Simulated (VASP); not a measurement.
Set up this calculation in VASP 6.6.1, as the native input.

* Task: md scan
* Functional: PBEsol
* Potentials or basis: VASP PAW PBE potentials, release 64 (Au, Mg)
* Cutoff: 230 eV
* k mesh: 7 × 7 × 7
* Occupations: methfessel-paxton, width 0.15 eV
* Spin: no spin polarisation
* Mode name: optical mode at Gamma along x
* Step ang: 0.02
* Start ang: -0.08
* Mode mass amu: 21.6353
* Ladder: scan
* Ladder role: point
* Ladder axis: ENCUT
* Ladder value: 230
* Further INCAR settings: ALGO = Normal; EDIFF = 1e-07; ISYM = 0; IBRION = 0; POTIM = 1; NSW = 9

The structure of MgAu lies in POSCAR:

```
MgAu
1.0
    3.2590000000      0.0000000000      0.0000000000
    0.0000000000      3.2590000000      0.0000000000
    0.0000000000      0.0000000000      3.2590000000
Au Mg
1 1
Direct
   -0.0026963461      0.0000000000      0.0000000000
    0.5218510611      0.5000000000      0.5000000000

    0.0021968480   0.0000000000   0.0000000000
   -0.0178031520   0.0000000000   0.0000000000
```

The input as run:

INCAR

```
GGA = PS
PREC = Accurate
ENCUT = 230
EDIFF = 1E-7
ALGO = Normal
LREAL = False
LASPH = True
ISMEAR = 1
SIGMA = 0.15
ISYM = 0
LWAVE = False
LCHARG = False
IBRION = 0
SMASS = -2
POTIM = 1
NSW = 9
NELMIN = 4
KPAR = 2
```

KPOINTS

```
Automatic mesh
0
Gamma
  7 7 7
  0 0 0
```

Potentials or basis: VASP PAW PBE potentials, release 64 (Au, Mg).

Command:

```bash
$ cat potpaw_PBE.64/Au/POTCAR potpaw_PBE.64/Mg/POTCAR > POTCAR
$ mpirun -np 2 vasp_std > vasp.out
```

Run time: 15 s on 2 MPI ranks on Intel(R) Xeon(R) Platinum 8375C CPU @ 2.90GHz (Ice Lake), on a shared host, peak memory 0.15 GiB a rank.
